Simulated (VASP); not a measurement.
# SrMg3 (I4/mmm) in VASP: notebook

The runs below take SrMg3 through single point, with PBEsol.

Program: VASP 6.6.1. These are calculated values, not measurements. Logs are shortened: lines on timing, memory, paths and dates and some standing lists are left out, and cuts for length are marked.

**1. The crystal as given**

It takes space group I4/mmm (No. 139, tetragonal). The conventional cell has a = 5.443 Å, b = 5.443 Å, c = 7.671 Å, α = 90.00°, β = 90.00°, γ = 90.00°. Sr (site symmetry 4/mmm) has 8 Mg at 3.33 Å as nearest neighbours. Mg (site symmetry 4/mmm) is surrounded by 8 Mg at 3.33 Å. Mg (site symmetry -4m2) is surrounded by 4 Sr at 3.33 Å and 4 Mg at 3.33 Å.

The cell comes from a database or a generator and needn't be the stable form of this composition.

**2. Single point, PBEsol**

INCAR reads:

```
SYSTEM = SrMg3
ALGO = Fast
EDIFF = 1E-7
ENCUT = 520
GGA = PS
ISIF = 2
ISMEAR = 1
LASPH = .True.
LCHARG = .True.
LELF = .True.
LREAL = .False.
LVHAR = .True.
LWAVE = .False.
NBANDS = 16
NELM = 100
PREC = Accurate
SIGMA = 0.1
```

KPOINTS reads:

```
k-points
0
Gamma
  7 7 7
  0 0 0
```

POSCAR reads:

```
SrMg3
1.0
   -2.7214513300      2.7214513300      3.8353987800
    2.7214513300     -2.7214513300      3.8353987800
    2.7214513300      2.7214513300     -3.8353987800
Sr Mg
1 3
Direct
    0.0000000000      0.0000000000      0.0000000000
    0.5000000000      0.5000000000      0.0000000000
    0.7500000000      0.2500000000      0.5000000000
    0.2500000000      0.7500000000      0.5000000000
```

Potentials or basis: VASP PAW PBE potentials, release 64 (Sr_sv, Mg).

Launch:

```sh
> cat potpaw_PBE.64/Sr_sv/POTCAR potpaw_PBE.64/Mg/POTCAR > POTCAR
> mpirun -np 1 vasp_std > vasp.out
```

OUTCAR:

```text
SYSTEM = SrMg3
   EDIFF = 1E-7
   ENCUT = 520
   GGA = PS
   ISIF = 2
   ISMEAR = 1
   LASPH = .True.
   LREAL = .False.
   NELM = 100
   PREC = Accurate

 ion  position               nearest neighbor table
   1  0.000  0.000  0.000-   3 3.33   4 3.33   3 3.33   4 3.33   3 3.33   4 3.33   3 3.33   4 3.33
                             2 3.84   2 3.84   2 3.85   2 3.85   2 3.85   2 3.85
   2  0.500  0.500  0.000-   4 3.33   3 3.33   3 3.33   4 3.33   3 3.33   4 3.33   4 3.33   3 3.33
                             1 3.84   1 3.84   1 3.85   1 3.85   1 3.85   1 3.85
   3  0.750  0.250  0.500-   2 3.33   1 3.33   1 3.33   2 3.33   1 3.33   2 3.33   2 3.33   1 3.33

   4  0.250  0.750  0.500-   1 3.33   2 3.33   1 3.33   2 3.33   1 3.33   2 3.33   1 3.33   2 3.33

  LATTYP: Found a body centered tetragonal cell.
 ALAT       =     5.4429026600
 C/A-ratio  =     1.4093210993

  Lattice vectors:

 A1 = (  -2.7214513300,   2.7214513300,   3.8353987800)
 A2 = (   2.7214513300,  -2.7214513300,   3.8353987800)
 A3 = (   2.7214513300,   2.7214513300,  -3.8353987800)

Analysis of symmetry for initial positions (statically):
=====================================================================
 Subroutine PRICEL returns:
 Original cell was already a primitive cell.

 Routine SETGRP: Setting up the symmetry group for a
 body centered tetragonal supercell.

 Subroutine GETGRP returns: Found 16 space group operations
 (whereof 16 operations were pure point group operations)
 out of a pool of 16 trial point group operations.

The static configuration has the point symmetry D_4h.

Analysis of symmetry for dynamics (positions and initial velocities):
=====================================================================
 Subroutine PRICEL returns:
 Original cell was already a primitive cell.

 Routine SETGRP: Setting up the symmetry group for a
 body centered tetragonal supercell.

 Subroutine GETGRP returns: Found 16 space group operations
 (whereof 16 operations were pure point group operations)
 out of a pool of 16 trial point group operations.

The dynamic configuration has the point symmetry D_4h.

 Subroutine INISYM returns: Found 16 space group operations
 (whereof 16 operations are pure point group operations),
 and found     1 'primitive' translations

----------------------------------------------------------------------------------------

                                     Primitive cell

  volume of cell :     113.6244

  direct lattice vectors                    reciprocal lattice vectors
    -2.721451330  2.721451330  3.835398780     0.000000000  0.183725498  0.130364541
     2.721451330 -2.721451330  3.835398780     0.183725498  0.000000000  0.130364541
     2.721451330  2.721451330 -3.835398780     0.183725498  0.183725498  0.000000000

  length of vectors
     5.433495973  5.433495973  5.433495973     0.225277544  0.225277544  0.259827091

  position of ions in fractional coordinates (direct lattice)
     0.000000000  0.000000000  0.000000000
     0.500000000  0.500000000  0.000000000
     0.750000000  0.250000000  0.500000000
     0.250000000  0.750000000  0.500000000

  ion indices of the primitive-cell ions
   primitive index   ion index
                 1           1
                 2           2
                 3           3
                 4           4

----------------------------------------------------------------------------------------

 KPOINTS: k-points

Automatic generation of k-mesh.
 Grid dimensions read from file:
 generate k-points for:    7    7    7

 Generating k-lattice:

  Cartesian coordinates                     Fractional coordinates (reciprocal lattice)
     0.000000000  0.026246500  0.018623506     0.142857143  0.000000000  0.000000000
     0.026246500  0.000000000  0.018623506     0.000000000  0.142857143  0.000000000
     0.026246500  0.026246500  0.000000000     0.000000000  0.000000000  0.142857143

  Length of vectors
     0.032182506  0.032182506  0.037118156

  Shift w.r.t. Gamma in fractional coordinates (k-lattice)
     0.000000000  0.000000000  0.000000000

 Subroutine IBZKPT returns following result:
 ===========================================

 Found     40 irreducible k-points:

 Following reciprocal coordinates:
            Coordinates               Weight
  0.000000  0.000000  0.000000      1.000000
  0.142857 -0.000000  0.000000      8.000000
  0.285714 -0.000000  0.000000      8.000000
  0.428571 -0.000000  0.000000      8.000000
  0.142857  0.142857  0.000000      8.000000
  0.285714  0.142857 -0.000000     16.000000
[... 16 lines left out ...]
 -0.142857  0.285714  0.142857      8.000000
 -0.428571  0.428571  0.142857      8.000000
 [... further k-points ...]
   k-points           NKPTS =     40   k-points in BZ     NKDIM =     40   number of bands    NBANDS=     16
   number of dos      NEDOS =    301   number of ions     NIONS =      4
   total plane-waves  NPLWV =  64000
   dimension x,y,z NGX =    40 NGY =   40 NGZ =   40
   dimension x,y,z NGXF=    80 NGYF=   80 NGZF=   80
   ions per type =               1   3
   NGX,Y,Z   is equivalent  to a cutoff of  12.24, 12.24, 12.24 a.u.
   NGXF,Y,Z  is equivalent  to a cutoff of  24.48, 24.48, 24.48 a.u.
 SYSTEM =  SrMg3
   PREC   = accura    normal or accurate (medium, high low for compatibility)
   ISTART =      0    job   : 0-new  1-cont  2-samecut
   ICHARG =      2    charge: 1-file 2-atom 10-const
   ISPIN  =      1    spin polarized calculation?
   LNONCOLLINEAR =      F non collinear calculations
   LSORBIT =      F    spin-orbit coupling
   LASPH  =      T    aspherical Exc in radial PAW
   ENCUT  =  520.0 eV  38.22 Ry    6.18 a.u.  10.10 10.10 10.10*2*pi/ulx,y,z
   NELM   =    100;   NELMIN=  2; NELMDL= -5     # of ELM steps
   EDIFF  = 0.1E-06   stopping-criterion for ELM
   LREAL  =      F    real-space projection
   EDIFFG = 0.1E-05   stopping-criterion for IOM
   NSW    =      0    number of steps for IOM
   IBRION =     -1    ionic relax: 0-MD 1-quasi-New 2-CG
   NFREE  =      0    steps in history (QN), initial steepest desc. (CG)
   ISIF   =      2    stress and relaxation
   ISYM   =      2    0-nonsym 1-usesym 2-fastsym
   POTIM  = 0.5000    time-step for ionic-motion
   TEBEG  =    0.0;   TEEND  =   0.0 temperature during run
   PSTRESS=    0.0 pullay stress
   NELECT =      16.0000    total number of electrons
   NUPDOWN=      -1.0000    fix difference up-down
   EMIN   =  10.00;   EMAX   =-10.00  energy-range for DOS
   EFERMI =   0.00;   METHOD = LEGACY
   ISMEAR =     1;   SIGMA  =   0.10  broadening in eV -4-tet -1-fermi 0-gaus
   EFERMI_NEDOS =   21; number of points for ismear=-14 and -15
   IALGO  =     68    algorithm
   IMIX   =      4    mixing-type and parameters
     AMIX     =   0.40;   BMIX     =  1.00
     AMIX_MAG =   1.60;   BMIX_MAG =  1.00
  volume/ion in A,a.u.               =      28.41       191.69
  Fermi-wavevector in a.u.,A,eV,Ry     =   0.851708  1.609496  9.869764  0.725407
  Thomas-Fermi vector in A             =   1.967883
   LORBIT       =      0    0 simple, 1 ext, 2 COOP (PROOUT), +10 PAW based schemes
   GGA     = PS    functional components
   LHFCALC =     F    Hartree Fock is set to
   AEXX    =    0.0000 exact exchange contribution
   IVDW    =     0    specifies the selected vdW correction
   LEPSILON=     F    determine dielectric tensor
   LRPA    =     F    only Hartree local field effects (RPA)
 non-spin polarized calculation
 RMM-DIIS sequential band-by-band and
 Methfessel and Paxton  Order N= 1 SIGMA  =   0.10
  energy-cutoff  :      520.00
  volume of cell :      113.62
 maximum number of plane-waves:      3111
   NGX = 21   NGY = 21   NGZ = 21

 number of electron      16.0000000 magnetization

 Free energy of the ion-electron system (eV)
  ---------------------------------------------------
  ext. energy  EPLUGINS =         0.00000000
  ---------------------------------------------------
  free energy    TOTEN  =        -7.13551670 eV

  energy without entropy =       -7.13787633  energy(sigma->0) =       -7.13630324

 E-fermi :   2.0420     XC(G=0):  -8.3898

 val. band max:        2.0012463882   @ k =  -0.1429   0.1429   0.0000
 cond. band min:       2.0769718689   @ k =   0.2857  -0.0000   0.0000
 fundamental gap:      0.0757254807
 Fermi energy:         2.0419776341

 k-point     1 :       0.0000    0.0000    0.0000
  band No.  band energies     occupation
      1     -33.3828      2.00000
      2     -15.4701      2.00000
      3     -15.4701      2.00000
      4     -15.4690      2.00000
      5      -3.5085      2.00000
      6       2.1715     -0.06951
[... 8 lines left out ...]
     15       5.8530      0.00000
     16       7.0246      0.00000

 k-point     2 :       0.1429   -0.0000    0.0000
  band No.  band energies     occupation
      1     -33.3827      2.00000
      2     -15.4744      2.00000
      3     -15.4708      2.00000
      4     -15.4699      2.00000
      5      -3.3326      2.00000
      6       1.4070      2.00000
[... 8 lines left out ...]
     15       6.1470      0.00000
     16       6.9057      0.00000

 k-point     3 :       0.2857   -0.0000    0.0000
  band No.  band energies     occupation
      1     -33.3824      2.00000
      2     -15.4848      2.00000
      3     -15.4722      2.00000
      4     -15.4714      2.00000
      5      -2.8207      2.00000
      6       0.1934      2.00000
[... 8 lines left out ...]
     15       6.2842      0.00000
     16       7.0831      0.00000
[... 362 lines left out ...]
 k-point    23 :      -0.1429    0.2857    0.1429
  band No.  band energies     occupation
      1     -33.3823      2.00000
      2     -15.4877      2.00000
      3     -15.4753      2.00000
      4     -15.4728      2.00000
      5      -2.4399      2.00000
      6      -0.0996      2.00000
[... 8 lines left out ...]
     15       6.4374      0.00000
     16       7.5928      0.00000

 k-point    24 :      -0.4286    0.4286    0.1429
  band No.  band energies     occupation
      1     -33.3821      2.00000
      2     -15.4904      2.00000
      3     -15.4801      2.00000
      4     -15.4782      2.00000
      5      -1.3851      2.00000
      6      -0.2328      2.00000
[... 8 lines left out ...]
     15       7.4156      0.00000
     16       7.8871      0.00000

 [... further k-points ...]

------------------------ aborting loop because EDIFF is reached ----------------------------------------

  FORCE on cell =-STRESS in cart. coord.  units (eV):
  Direction    XX          YY          ZZ          XY          YZ          ZX
  --------------------------------------------------------------------------------------
  -------------------------------------------------------------------------------------
  Total       -0.4858782     -0.4858782     -0.4467709      0.0000000     -0.0000000     -0.0000000
  in kB       -6.8511950     -6.8511950     -6.2997565      0.0000000     -0.0000000     -0.0000000
  external PRESSURE =      -6.6673822 kB  Pullay stress =       0.0000000 kB

 VOLUME and BASIS-vectors are now :
 -----------------------------------------------------------------------------
  energy-cutoff  :      520.00
  volume of cell :      113.62
      direct lattice vectors                 reciprocal lattice vectors
    -2.721451330  2.721451330  3.835398780     0.000000000  0.183725498  0.130364541
     2.721451330 -2.721451330  3.835398780     0.183725498  0.000000000  0.130364541
     2.721451330  2.721451330 -3.835398780     0.183725498  0.183725498  0.000000000

 POSITION                                       TOTAL-FORCE (eV/Angst)
 -----------------------------------------------------------------------------------
      0.00000      0.00000      0.00000        -0.000000     -0.000000     -0.000000
      0.00000      0.00000      3.83540        -0.000000     -0.000000     -0.000000
      0.00000      2.72145      1.91770        -0.000000     -0.000000     -0.000000
      2.72145      0.00000      1.91770         0.000000      0.000000      0.000000
 -----------------------------------------------------------------------------------
    total drift:                               -0.000000     -0.000000     -0.000000

  FREE ENERGIE OF THE ION-ELECTRON SYSTEM (eV)
  ---------------------------------------------------
  free  energy   TOTEN  =        -7.1355166958 eV

  energy  without entropy=       -7.1378763286  energy(sigma->0) =       -7.13630324
```

It took 1.9 min on 1 thread of Intel Xeon Platinum 8259CL at 2.50GHz (Skylake/Cascade Lake), shared host; peak memory 0.28 GiB.

Results:

```yaml
Free_energy: -7.1355 eV
Pressure: -0.7 GPa
Band_gap_on_the_k_mesh: none (metal or under the smearing width)
```

Caveat: the PAW data sets were made with another functional, which shifts forces and pressure a little.

**3. Single point, PBEsol**

INCAR reads:

```
SYSTEM = SrMg3
PREC     = Accurate       ! precision mode
ENCUT    = 520            ! plane-wave cutoff, eV
EDIFF    = 1E-7           ! SCF threshold, eV
ISMEAR   = 1              ! smearing method
SIGMA    = 0.1            ! smearing width, eV
LREAL    = .FALSE.        ! projectors in reciprocal space
LASPH    = .TRUE.         ! aspherical terms in the spheres
NELM     = 100            ! most SCF steps
ALGO     = Fast           ! electronic algorithm
ISIF     = 2              ! what is computed and relaxed
LWAVE    = .FALSE.        ! write WAVECAR
LCHARG   = .FALSE.        ! write CHGCAR
GGA      = PS             ! functional
NBANDS   = 16             ! bands
```

KPOINTS reads:

```
regular mesh
0
G
  7 7 7
  0 0 0
```

POSCAR is that of step 2.

Potentials or basis: VASP PAW PBE potentials, release 64 (Sr_sv, Mg).

Launch:

```sh
> cat potpaw_PBE.64/Sr_sv/POTCAR potpaw_PBE.64/Mg/POTCAR > POTCAR
> mpirun -np 1 vasp_std > vasp.out
```

OUTCAR:

```text
SYSTEM = SrMg3
   PREC = Accurate
   ENCUT = 520
   EDIFF = 1E-7
   ISMEAR = 1
   LREAL = .FALSE.
   LASPH = .TRUE.
   NELM = 100
   ISIF = 2
   GGA = PS

 ion  position               nearest neighbor table
   1  0.000  0.000  0.000-   3 3.33   4 3.33   3 3.33   4 3.33   3 3.33   4 3.33   3 3.33   4 3.33
                             2 3.84   2 3.84   2 3.85   2 3.85   2 3.85   2 3.85
   2  0.500  0.500  0.000-   4 3.33   3 3.33   3 3.33   4 3.33   3 3.33   4 3.33   4 3.33   3 3.33
                             1 3.84   1 3.84   1 3.85   1 3.85   1 3.85   1 3.85
   3  0.750  0.250  0.500-   2 3.33   1 3.33   1 3.33   2 3.33   1 3.33   2 3.33   2 3.33   1 3.33

   4  0.250  0.750  0.500-   1 3.33   2 3.33   1 3.33   2 3.33   1 3.33   2 3.33   1 3.33   2 3.33

  LATTYP: Found a body centered tetragonal cell.
 ALAT       =     5.4429026600
 C/A-ratio  =     1.4093210993

  Lattice vectors:

 A1 = (  -2.7214513300,   2.7214513300,   3.8353987800)
 A2 = (   2.7214513300,  -2.7214513300,   3.8353987800)
 A3 = (   2.7214513300,   2.7214513300,  -3.8353987800)

Analysis of symmetry for initial positions (statically):
=====================================================================
 Subroutine PRICEL returns:
 Original cell was already a primitive cell.

[... 183 lines left out ...]
  band No.  band energies     occupation
      1     -33.3828      2.00000
      2     -15.4701      2.00000
      3     -15.4701      2.00000
      4     -15.4690      2.00000
      5      -3.5085      2.00000
      6       2.1715     -0.06951
[... 433 lines left out ...]
      3     -15.4801      2.00000
      4     -15.4782      2.00000
      5      -1.3851      2.00000
      6      -0.2328      2.00000
[... 8 lines left out ...]
     15       7.4156      0.00000
     16       7.8871      0.00000

 [... further k-points ...]

------------------------ aborting loop because EDIFF is reached ----------------------------------------

  FORCE on cell =-STRESS in cart. coord.  units (eV):
  Direction    XX          YY          ZZ          XY          YZ          ZX
  --------------------------------------------------------------------------------------
  -------------------------------------------------------------------------------------
  Total       -0.4858782     -0.4858782     -0.4467709      0.0000000     -0.0000000     -0.0000000
  in kB       -6.8511950     -6.8511950     -6.2997565      0.0000000     -0.0000000     -0.0000000
  external PRESSURE =      -6.6673822 kB  Pullay stress =       0.0000000 kB

 VOLUME and BASIS-vectors are now :
 -----------------------------------------------------------------------------
  energy-cutoff  :      520.00
  volume of cell :      113.62
      direct lattice vectors                 reciprocal lattice vectors
    -2.721451330  2.721451330  3.835398780     0.000000000  0.183725498  0.130364541
     2.721451330 -2.721451330  3.835398780     0.183725498  0.000000000  0.130364541
     2.721451330  2.721451330 -3.835398780     0.183725498  0.183725498  0.000000000

 POSITION                                       TOTAL-FORCE (eV/Angst)
 -----------------------------------------------------------------------------------
      0.00000      0.00000      0.00000        -0.000000     -0.000000     -0.000000
      0.00000      0.00000      3.83540        -0.000000     -0.000000     -0.000000
      0.00000      2.72145      1.91770        -0.000000     -0.000000     -0.000000
      2.72145      0.00000      1.91770         0.000000      0.000000      0.000000
 -----------------------------------------------------------------------------------
    total drift:                               -0.000000     -0.000000     -0.000000

  FREE ENERGIE OF THE ION-ELECTRON SYSTEM (eV)
  ---------------------------------------------------
  free  energy   TOTEN  =        -7.1355166958 eV

  energy  without entropy=       -7.1378763286  energy(sigma->0) =       -7.13630324
```

Run time: 1.7 min. Hardware: 1 thread of Intel Xeon Platinum 8259CL at 2.50GHz (Skylake/Cascade Lake), shared host; peak memory 0.28 GiB.

What came out:

* Free energy: -7.1355 eV
* Pressure: -0.7 GPa
* Band gap on the k mesh: none (metal or under the smearing width)

Caveat: the PAW data sets were made with another functional, which shifts forces and pressure a little.
